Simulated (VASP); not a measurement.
# ScZn (Cmmm) in VASP: a series of runs

ScZn is run at these levels: PBEsol; tasks: single point.

All numbers are computed with VASP 6.6.1; they aren't measurements. Logs are shortened: lines on timing, memory, paths and dates and some standing lists are left out, and cuts for length are marked.

### Step 1. The cell of the first run

It takes space group Cmmm (No. 65, orthorhombic). The conventional cell has a = 4.678 Å, b = 4.797 Å, c = 3.350 Å, α = 90.00°, β = 90.00°, γ = 90.00°. Sc (site symmetry mmm) has 8 Zn at 2.88 to 2.93 Å and 6 Sc at 3.35 Å within 3.8 Å. Zn (site symmetry mmm) has 8 Sc at 2.88 to 2.93 Å and 6 Zn at 3.35 Å within 3.8 Å.

### Step 2. Single point, PBEsol

INCAR reads:

```
SYSTEM = ScZn
PREC = Accurate ; ENCUT = 500
EDIFF = 1E-6 ; ISMEAR = -1
SIGMA = 0.1 ; LREAL = .False.
LASPH = .True. ; NELM = 120
ALGO = Normal ; ISIF = 2
LWAVE = .False. ; LCHARG = .True.
GGA = PS ; LELF = .True.
LVHAR = .True. ; NBANDS = 18
GGA_COMPAT = .False.
```

KPOINTS reads:

```
regular mesh
0
Gamma
  10 10 10
  0 0 0
```

POSCAR reads:

```
ScZn
1.0
    3.3500000000     -0.0418750000      0.0000000000
   -0.0418750000      3.3500000000      0.0000000000
    0.0000000000      0.0000000000      3.3500000000
Sc Zn
1 1
Direct
    0.0000000000      0.0000000000      0.0000000000
    0.5000000000      0.5000000000      0.5000000000
```

Potentials or basis: VASP PAW PBE potentials, release 64 (Sc_sv, Zn).

Launch:

```console
> cat potpaw_PBE.64/Sc_sv/POTCAR potpaw_PBE.64/Zn/POTCAR > POTCAR
> mpirun -np 1 vasp_std > vasp.out
```

OUTCAR:

```text
SYSTEM = ScZn
   PREC = Accurate
   ENCUT = 500
   EDIFF = 1E-6
   ISMEAR = -1
   LREAL = .False.
   LASPH = .True.
   NELM = 120
   ISIF = 2
   GGA = PS

 ion  position               nearest neighbor table
   1  0.000  0.000  0.000-   2 2.88   2 2.88   2 2.88   2 2.88   2 2.93   2 2.93   2 2.93   2 2.93

   2  0.500  0.500  0.500-   1 2.88   1 2.88   1 2.88   1 2.88   1 2.93   1 2.93   1 2.93   1 2.93

  LATTYP: Found a base centered orthorhombic cell.
 ALAT       =     4.6783952410
 B/A-ratio  =     1.0253164557
 C/A-ratio  =     0.7160574999

  Lattice vectors:

 A1 = (   3.3500000000,  -0.0418750000,   0.0000000000)
 A2 = (  -0.0418750000,   3.3500000000,   0.0000000000)
 A3 = (   0.0000000000,   0.0000000000,   3.3500000000)

Analysis of symmetry for initial positions (statically):
=====================================================================
 Subroutine PRICEL returns:
 Original cell was already a primitive cell.

 Routine SETGRP: Setting up the symmetry group for a
 base centered orthorhombic supercell.

 Subroutine GETGRP returns: Found  8 space group operations
 (whereof  8 operations were pure point group operations)
 out of a pool of  8 trial point group operations.

The static configuration has the point symmetry D_2h.

Analysis of symmetry for dynamics (positions and initial velocities):
=====================================================================
 Subroutine PRICEL returns:
 Original cell was already a primitive cell.

 Routine SETGRP: Setting up the symmetry group for a
 base centered orthorhombic supercell.

 Subroutine GETGRP returns: Found  8 space group operations
 (whereof  8 operations were pure point group operations)
 out of a pool of  8 trial point group operations.

The dynamic configuration has the point symmetry D_2h.

 Subroutine INISYM returns: Found  8 space group operations
 (whereof  8 operations are pure point group operations),
 and found     1 'primitive' translations

----------------------------------------------------------------------------------------

                                     Primitive cell

  volume of cell :      37.5895

  direct lattice vectors                    reciprocal lattice vectors
     3.350000000 -0.041875000  0.000000000     0.298554112  0.003731926  0.000000000
    -0.041875000  3.350000000  0.000000000     0.003731926  0.298554112  0.000000000
     0.000000000  0.000000000  3.350000000     0.000000000  0.000000000  0.298507463

  length of vectors
     3.350261709  3.350261709  3.350000000     0.298577435  0.298577435  0.298507463

  position of ions in fractional coordinates (direct lattice)
     0.000000000  0.000000000  0.000000000
     0.500000000  0.500000000  0.500000000

  ion indices of the primitive-cell ions
   primitive index   ion index
                 1           1
                 2           2

----------------------------------------------------------------------------------------

 KPOINTS: regular mesh

Automatic generation of k-mesh.
 Grid dimensions read from file:
 generate k-points for:   10   10   10

 Generating k-lattice:

  Cartesian coordinates                     Fractional coordinates (reciprocal lattice)
     0.029855411  0.000373193  0.000000000     0.100000000  0.000000000  0.000000000
     0.000373193  0.029855411  0.000000000     0.000000000  0.100000000  0.000000000
     0.000000000  0.000000000  0.029850746     0.000000000  0.000000000  0.100000000

  Length of vectors
     0.029857744  0.029857744  0.029850746

  Shift w.r.t. Gamma in fractional coordinates (k-lattice)
     0.000000000  0.000000000  0.000000000

 Subroutine IBZKPT returns following result:
 ===========================================

 Found    186 irreducible k-points:

 Following reciprocal coordinates:
            Coordinates               Weight
  0.000000  0.000000  0.000000      1.000000
  0.100000  0.000000  0.000000      4.000000
  0.200000  0.000000  0.000000      4.000000
  0.300000  0.000000  0.000000      4.000000
  0.400000  0.000000  0.000000      4.000000
  0.500000  0.000000  0.000000      2.000000
[... 16 lines left out ...]
  0.300000  0.300000  0.000000      2.000000
  0.400000  0.300000  0.000000      4.000000
 [... further k-points ...]
   k-points           NKPTS =    186   k-points in BZ     NKDIM =    186   number of bands    NBANDS=     18
   number of dos      NEDOS =    301   number of ions     NIONS =      2
   total plane-waves  NPLWV =  13824
   dimension x,y,z NGX =    24 NGY =   24 NGZ =   24
   dimension x,y,z NGXF=    48 NGYF=   48 NGZF=   48
   ions per type =               1   1
   NGX,Y,Z   is equivalent  to a cutoff of  11.91, 11.91, 11.91 a.u.
   NGXF,Y,Z  is equivalent  to a cutoff of  23.82, 23.82, 23.82 a.u.
 SYSTEM =  ScZn
   PREC   = accura    normal or accurate (medium, high low for compatibility)
   ISTART =      0    job   : 0-new  1-cont  2-samecut
   ICHARG =      2    charge: 1-file 2-atom 10-const
   ISPIN  =      1    spin polarized calculation?
   LNONCOLLINEAR =      F non collinear calculations
   LSORBIT =      F    spin-orbit coupling
   LASPH  =      T    aspherical Exc in radial PAW
   ENCUT  =  500.0 eV  36.75 Ry    6.06 a.u.   6.11  6.11  6.11*2*pi/ulx,y,z
   NELM   =    120;   NELMIN=  2; NELMDL= -5     # of ELM steps
   EDIFF  = 0.1E-05   stopping-criterion for ELM
   LREAL  =      F    real-space projection
   EDIFFG = 0.1E-04   stopping-criterion for IOM
   NSW    =      0    number of steps for IOM
   IBRION =     -1    ionic relax: 0-MD 1-quasi-New 2-CG
   NFREE  =      0    steps in history (QN), initial steepest desc. (CG)
   ISIF   =      2    stress and relaxation
   ISYM   =      2    0-nonsym 1-usesym 2-fastsym
   POTIM  = 0.5000    time-step for ionic-motion
   TEBEG  =    0.0;   TEEND  =   0.0 temperature during run
   PSTRESS=    0.0 pullay stress
   NELECT =      23.0000    total number of electrons
   NUPDOWN=      -1.0000    fix difference up-down
   EMIN   =  10.00;   EMAX   =-10.00  energy-range for DOS
   EFERMI =   0.00;   METHOD = LEGACY
   ISMEAR =    -1;   SIGMA  =   0.10  broadening in eV -4-tet -1-fermi 0-gaus
   EFERMI_NEDOS =   21; number of points for ismear=-14 and -15
   IALGO  =     38    algorithm
   IMIX   =      4    mixing-type and parameters
     AMIX     =   0.40;   BMIX     =  1.00
     AMIX_MAG =   1.60;   BMIX_MAG =  1.00
  volume/ion in A,a.u.               =      18.79       126.83
  Fermi-wavevector in a.u.,A,eV,Ry     =   1.389831  2.626399 26.281416  1.931630
  Thomas-Fermi vector in A             =   2.513824
   LORBIT       =      0    0 simple, 1 ext, 2 COOP (PROOUT), +10 PAW based schemes
   GGA     = PS    functional components
   LHFCALC =     F    Hartree Fock is set to
   AEXX    =    0.0000 exact exchange contribution
   IVDW    =     0    specifies the selected vdW correction
   LEPSILON=     F    determine dielectric tensor
   LRPA    =     F    only Hartree local field effects (RPA)
 non-spin polarized calculation
  energy-cutoff  :      500.00
  volume of cell :       37.59
 maximum number of plane-waves:       972
   NGX = 13   NGY = 13   NGZ = 13

 number of electron      22.9999976 magnetization

 Free energy of the ion-electron system (eV)
  ---------------------------------------------------
  ext. energy  EPLUGINS =         0.00000000
  ---------------------------------------------------
  free energy    TOTEN  =        -8.97240925 eV

  energy without entropy =       -8.91120130  energy(sigma->0) =       -8.94180528

 E-fermi :   3.5235     XC(G=0): -10.9302

 val. band max:        3.5214566805   @ k =  -0.2000   0.2000   0.2000
 cond. band min:       3.5308369610   @ k =   0.5000   0.3000   0.1000
 fundamental gap:      0.0093802805
 Fermi energy:         3.5234532778

 k-point     1 :       0.0000    0.0000    0.0000
  band No.  band energies     occupation
      1     -45.9082      2.00000
      2     -24.5477      2.00000
      3     -24.5450      2.00000
      4     -24.5442      2.00000
      5      -4.0952      2.00000
      6      -3.6168      2.00000
[... 10 lines left out ...]
     17       8.9181      0.00000
     18       8.9569      0.00000

 k-point     2 :       0.1000    0.0000    0.0000
  band No.  band energies     occupation
      1     -45.9068      2.00000
      2     -24.5636      2.00000
      3     -24.5444      2.00000
      4     -24.5435      2.00000
      5      -3.9477      2.00000
      6      -3.6082      2.00000
[... 10 lines left out ...]
     17       9.3409      0.00000
     18       9.3465      0.00000

 k-point     3 :       0.2000    0.0000    0.0000
  band No.  band energies     occupation
      1     -45.9029      2.00000
      2     -24.6091      2.00000
      3     -24.5407      2.00000
      4     -24.5397      2.00000
      5      -3.6212      2.00000
      6      -3.5863      2.00000
[... 10 lines left out ...]
     17      10.2960      0.00000
     18      10.2967      0.00000

 k-point     4 :       0.3000    0.0000    0.0000
  band No.  band energies     occupation
      1     -45.8981      2.00000
      2     -24.6649      2.00000
      3     -24.5360      2.00000
      4     -24.5350      2.00000
      5      -3.5591      2.00000
      6      -3.5214      2.00000
[... 375 lines left out ...]
      4     -24.5343      2.00000
      5      -3.5666      2.00000
      6      -3.4686      2.00000
[... 10 lines left out ...]
     17       8.8550      0.00000
     18      11.1423      0.00000

 k-point    23 :       0.3000    0.3000    0.0000
  band No.  band energies     occupation
      1     -45.8883      2.00000
      2     -24.6524      2.00000
      3     -24.6484      2.00000
      4     -24.5247      2.00000
      5      -3.5382      2.00000
      6      -3.5048      2.00000
[... 10 lines left out ...]
     17       8.6708      0.00000
     18      12.7497      0.00000

 k-point    24 :       0.4000    0.3000    0.0000
  band No.  band energies     occupation
      1     -45.8845      2.00000
      2     -24.6932      2.00000
      3     -24.6445      2.00000
      4     -24.5207      2.00000
      5      -3.5590      2.00000
      6      -3.5207      2.00000
[... 10 lines left out ...]
     17       9.0277      0.00000
     18      11.5516      0.00000

 [... further k-points ...]

------------------------ aborting loop because EDIFF is reached ----------------------------------------

  FORCE on cell =-STRESS in cart. coord.  units (eV):
  Direction    XX          YY          ZZ          XY          YZ          ZX
  --------------------------------------------------------------------------------------
  -------------------------------------------------------------------------------------
  Total       -0.7198292     -0.7198292     -0.7114653      0.3796162      0.0000000      0.0000000
  in kB      -30.6812787    -30.6812787    -30.3247860     16.1803802      0.0000000      0.0000000
  external PRESSURE =     -30.5624478 kB  Pullay stress =       0.0000000 kB

 VOLUME and BASIS-vectors are now :
 -----------------------------------------------------------------------------
  energy-cutoff  :      500.00
  volume of cell :       37.59
      direct lattice vectors                 reciprocal lattice vectors
     3.350000000 -0.041875000  0.000000000     0.298554112  0.003731926  0.000000000
    -0.041875000  3.350000000  0.000000000     0.003731926  0.298554112  0.000000000
     0.000000000  0.000000000  3.350000000     0.000000000  0.000000000  0.298507463

 POSITION                                       TOTAL-FORCE (eV/Angst)
 -----------------------------------------------------------------------------------
      0.00000      0.00000      0.00000         0.000000      0.000000      0.000000
      1.65406      1.65406      1.67500        -0.000000      0.000000      0.000000
 -----------------------------------------------------------------------------------
    total drift:                                0.000000      0.000000     -0.000000

  FREE ENERGIE OF THE ION-ELECTRON SYSTEM (eV)
  ---------------------------------------------------
  free  energy   TOTEN  =        -8.9724092529 eV

  energy  without entropy=       -8.9112013030  energy(sigma->0) =       -8.94180528
```

Run time: 61 s. Hardware: 1 thread of Intel Xeon (Emerald Rapids), shared host; peak memory 0.24 GiB.

Results:

| Property | Result |
| --- | --- |
| Free energy | -8.9724 eV |
| Pressure | -3.1 GPa |
| Band gap on the k mesh | zero (an odd number of electrons rules out a gap without spin polarisation) |

Stress tensor (GPa, compression positive):
```
-3.07  1.62  0.00
 1.62 -3.07  0.00
 0.00  0.00 -3.03
```

Caveat: the cell stands under tension; the PAW data sets were made with another functional, which shifts forces and pressure a little.

### Step 3. Single point, PBEsol

INCAR reads:

```
PREC = Accurate ; ENCUT = 500
EDIFF = 1E-6 ; ISMEAR = -1
SIGMA = 0.1 ; LREAL = F
LASPH = T ; NELM = 120
ALGO = Normal ; ISIF = 2
LWAVE = F ; LCHARG = F
GGA = PS ; NBANDS = 18
GGA_COMPAT = F
```

KPOINTS reads:

```
regular mesh
0
Gamma
  10 10 10
```

POSCAR reads:

```
ScZn
1.0
    3.3500000000      0.0418750000      0.0000000000
    0.0418750000      3.3500000000      0.0000000000
    0.0000000000      0.0000000000      3.3500000000
Sc Zn
1 1
Direct
    0.0000000000      0.0000000000      0.0000000000
    0.5000000000      0.5000000000      0.5000000000
```

Potentials or basis: VASP PAW PBE potentials, release 64 (Sc_sv, Zn).

Launch:

```console
> cat potpaw_PBE.64/Sc_sv/POTCAR potpaw_PBE.64/Zn/POTCAR > POTCAR
> mpirun -np 1 vasp_std > vasp.out
```

OUTCAR:

```text
PREC = Accurate
   ENCUT = 500
   EDIFF = 1E-6
   ISMEAR = -1
   LREAL = F
   LASPH = T
   NELM = 120
   ISIF = 2
   GGA = PS

 ion  position               nearest neighbor table
   1  0.000  0.000  0.000-   2 2.88   2 2.88   2 2.88   2 2.88   2 2.93   2 2.93   2 2.93   2 2.93

   2  0.500  0.500  0.500-   1 2.88   1 2.88   1 2.88   1 2.88   1 2.93   1 2.93   1 2.93   1 2.93

  LATTYP: Found a base centered orthorhombic cell.
 ALAT       =     4.6783952410
 B/A-ratio  =     1.0253164557
 C/A-ratio  =     0.7160574999

  Lattice vectors:

 A1 = (  -0.0418750000,  -3.3500000000,   0.0000000000)
 A2 = (   3.3500000000,   0.0418750000,   0.0000000000)
 A3 = (   0.0000000000,   0.0000000000,   3.3500000000)

Analysis of symmetry for initial positions (statically):
=====================================================================
 Subroutine PRICEL returns:
 Original cell was already a primitive cell.

 Routine SETGRP: Setting up the symmetry group for a
 base centered orthorhombic supercell.

[... 161 lines left out ...]
  free energy    TOTEN  =        -8.97240925 eV

  energy without entropy =       -8.91120132  energy(sigma->0) =       -8.94180528

 E-fermi :   3.5235     XC(G=0): -10.9302

 val. band max:        3.5214567562   @ k =   0.2000   0.2000   0.2000
 cond. band min:       3.5308368915   @ k =   0.5000   0.3000   0.1000
 fundamental gap:      0.0093801353
 Fermi energy:         3.5234533372

 k-point     1 :       0.0000    0.0000    0.0000
  band No.  band energies     occupation
      1     -45.9082      2.00000
      2     -24.5477      2.00000
      3     -24.5450      2.00000
      4     -24.5442      2.00000
      5      -4.0952      2.00000
      6      -3.6168      2.00000
[... 481 lines left out ...]
      5      -3.5616      2.00000
      6      -3.5295      2.00000
[... 10 lines left out ...]
     17       9.3049      0.00000
     18      11.1335      0.00000

 [... further k-points ...]

------------------------ aborting loop because EDIFF is reached ----------------------------------------

  FORCE on cell =-STRESS in cart. coord.  units (eV):
  Direction    XX          YY          ZZ          XY          YZ          ZX
  --------------------------------------------------------------------------------------
  -------------------------------------------------------------------------------------
  Total       -0.7198195     -0.7198195     -0.7114429     -0.3796173      0.0000000      0.0000000
  in kB      -30.6808684    -30.6808684    -30.3238329    -16.1804290      0.0000000      0.0000000
  external PRESSURE =     -30.5618566 kB  Pullay stress =       0.0000000 kB

 VOLUME and BASIS-vectors are now :
 -----------------------------------------------------------------------------
  energy-cutoff  :      500.00
  volume of cell :       37.59
      direct lattice vectors                 reciprocal lattice vectors
     3.350000000  0.041875000  0.000000000     0.298554112 -0.003731926  0.000000000
     0.041875000  3.350000000  0.000000000    -0.003731926  0.298554112  0.000000000
     0.000000000  0.000000000  3.350000000     0.000000000  0.000000000  0.298507463

 POSITION                                       TOTAL-FORCE (eV/Angst)
 -----------------------------------------------------------------------------------
      0.00000      0.00000      0.00000         0.000000      0.000000      0.000000
      1.69594      1.69594      1.67500        -0.000000      0.000000      0.000000
 -----------------------------------------------------------------------------------
    total drift:                                0.000000      0.000000     -0.000000

  FREE ENERGIE OF THE ION-ELECTRON SYSTEM (eV)
  ---------------------------------------------------
  free  energy   TOTEN  =        -8.9724092527 eV

  energy  without entropy=       -8.9112013157  energy(sigma->0) =       -8.94180528
```

OSZICAR:

```text
N       E                     dE             d eps       ncg     rms          rms(c)
DAV:   1     0.150567020508E+03    0.15057E+03   -0.10549E+04  6752   0.152E+03
DAV:   2    -0.414945471802E+01   -0.15472E+03   -0.15250E+03  6728   0.387E+02
DAV:   3    -0.101096747062E+02   -0.59602E+01   -0.59077E+01  8866   0.915E+01
DAV:   4    -0.101969422225E+02   -0.87268E-01   -0.87146E-01  8812   0.998E+00
DAV:   5    -0.101991145539E+02   -0.21723E-02   -0.21723E-02  8974   0.147E+00    0.703E+00
DAV:   6    -0.905439566165E+01    0.11447E+01   -0.29637E+00  8742   0.225E+01    0.217E+00
DAV:   7    -0.898489433267E+01    0.69501E-01   -0.34152E-01  8918   0.504E+00    0.860E-01
DAV:   8    -0.897605975967E+01    0.88346E-02   -0.27549E-02  8758   0.232E+00    0.563E-01
DAV:   9    -0.897250375690E+01    0.35560E-02   -0.38496E-03  7736   0.785E-01    0.738E-02
DAV:  10    -0.897242942346E+01    0.74333E-04   -0.11211E-03  8796   0.360E-01    0.344E-02
DAV:  11    -0.897241076783E+01    0.18656E-04   -0.16328E-04  8750   0.123E-01    0.779E-03
DAV:  12    -0.897240921715E+01    0.15507E-05   -0.63253E-06  8680   0.320E-02    0.212E-03
DAV:  13    -0.897240925270E+01   -0.35549E-07   -0.65730E-07  3652   0.914E-03
   1 F= -.89724093E+01 E0= -.89418053E+01  d E =-.612079E-01
```

It took 70 s on 1 thread of Intel Xeon (Emerald Rapids), shared host; peak memory 0.24 GiB.

What came out:

- Free energy: -8.9724 eV
- Pressure: -3.1 GPa
- Band gap on the k mesh: zero (an odd number of electrons rules out a gap without spin polarisation)

Levels at points of the mesh, in eV from the Fermi level:
```tsv
k point	band 10	band 11	band 12	band 13	band 14	band 15
(0.00, 0.00, 0.00)	-6.83	0.10	0.10	2.92	2.93	2.95
(0.50, 0.00, 0.00)	-4.41	-3.61	0.38	1.23	1.24	2.96
(0.50, 0.50, 0.00)	-3.55	-0.73	-0.46	0.24	2.11	2.15
(0.00, 0.00, 0.50)	-4.41	-3.61	0.39	1.15	1.30	2.95
(0.50, 0.00, 0.50)	-3.55	-0.59	-0.59	0.24	2.13	2.13
(0.50, 0.50, 0.50)	-1.71	-1.66	-1.62	0.74	3.71	3.71
```

Caveat: the cell stands under tension; the PAW data sets were made with another functional, which shifts forces and pressure a little.
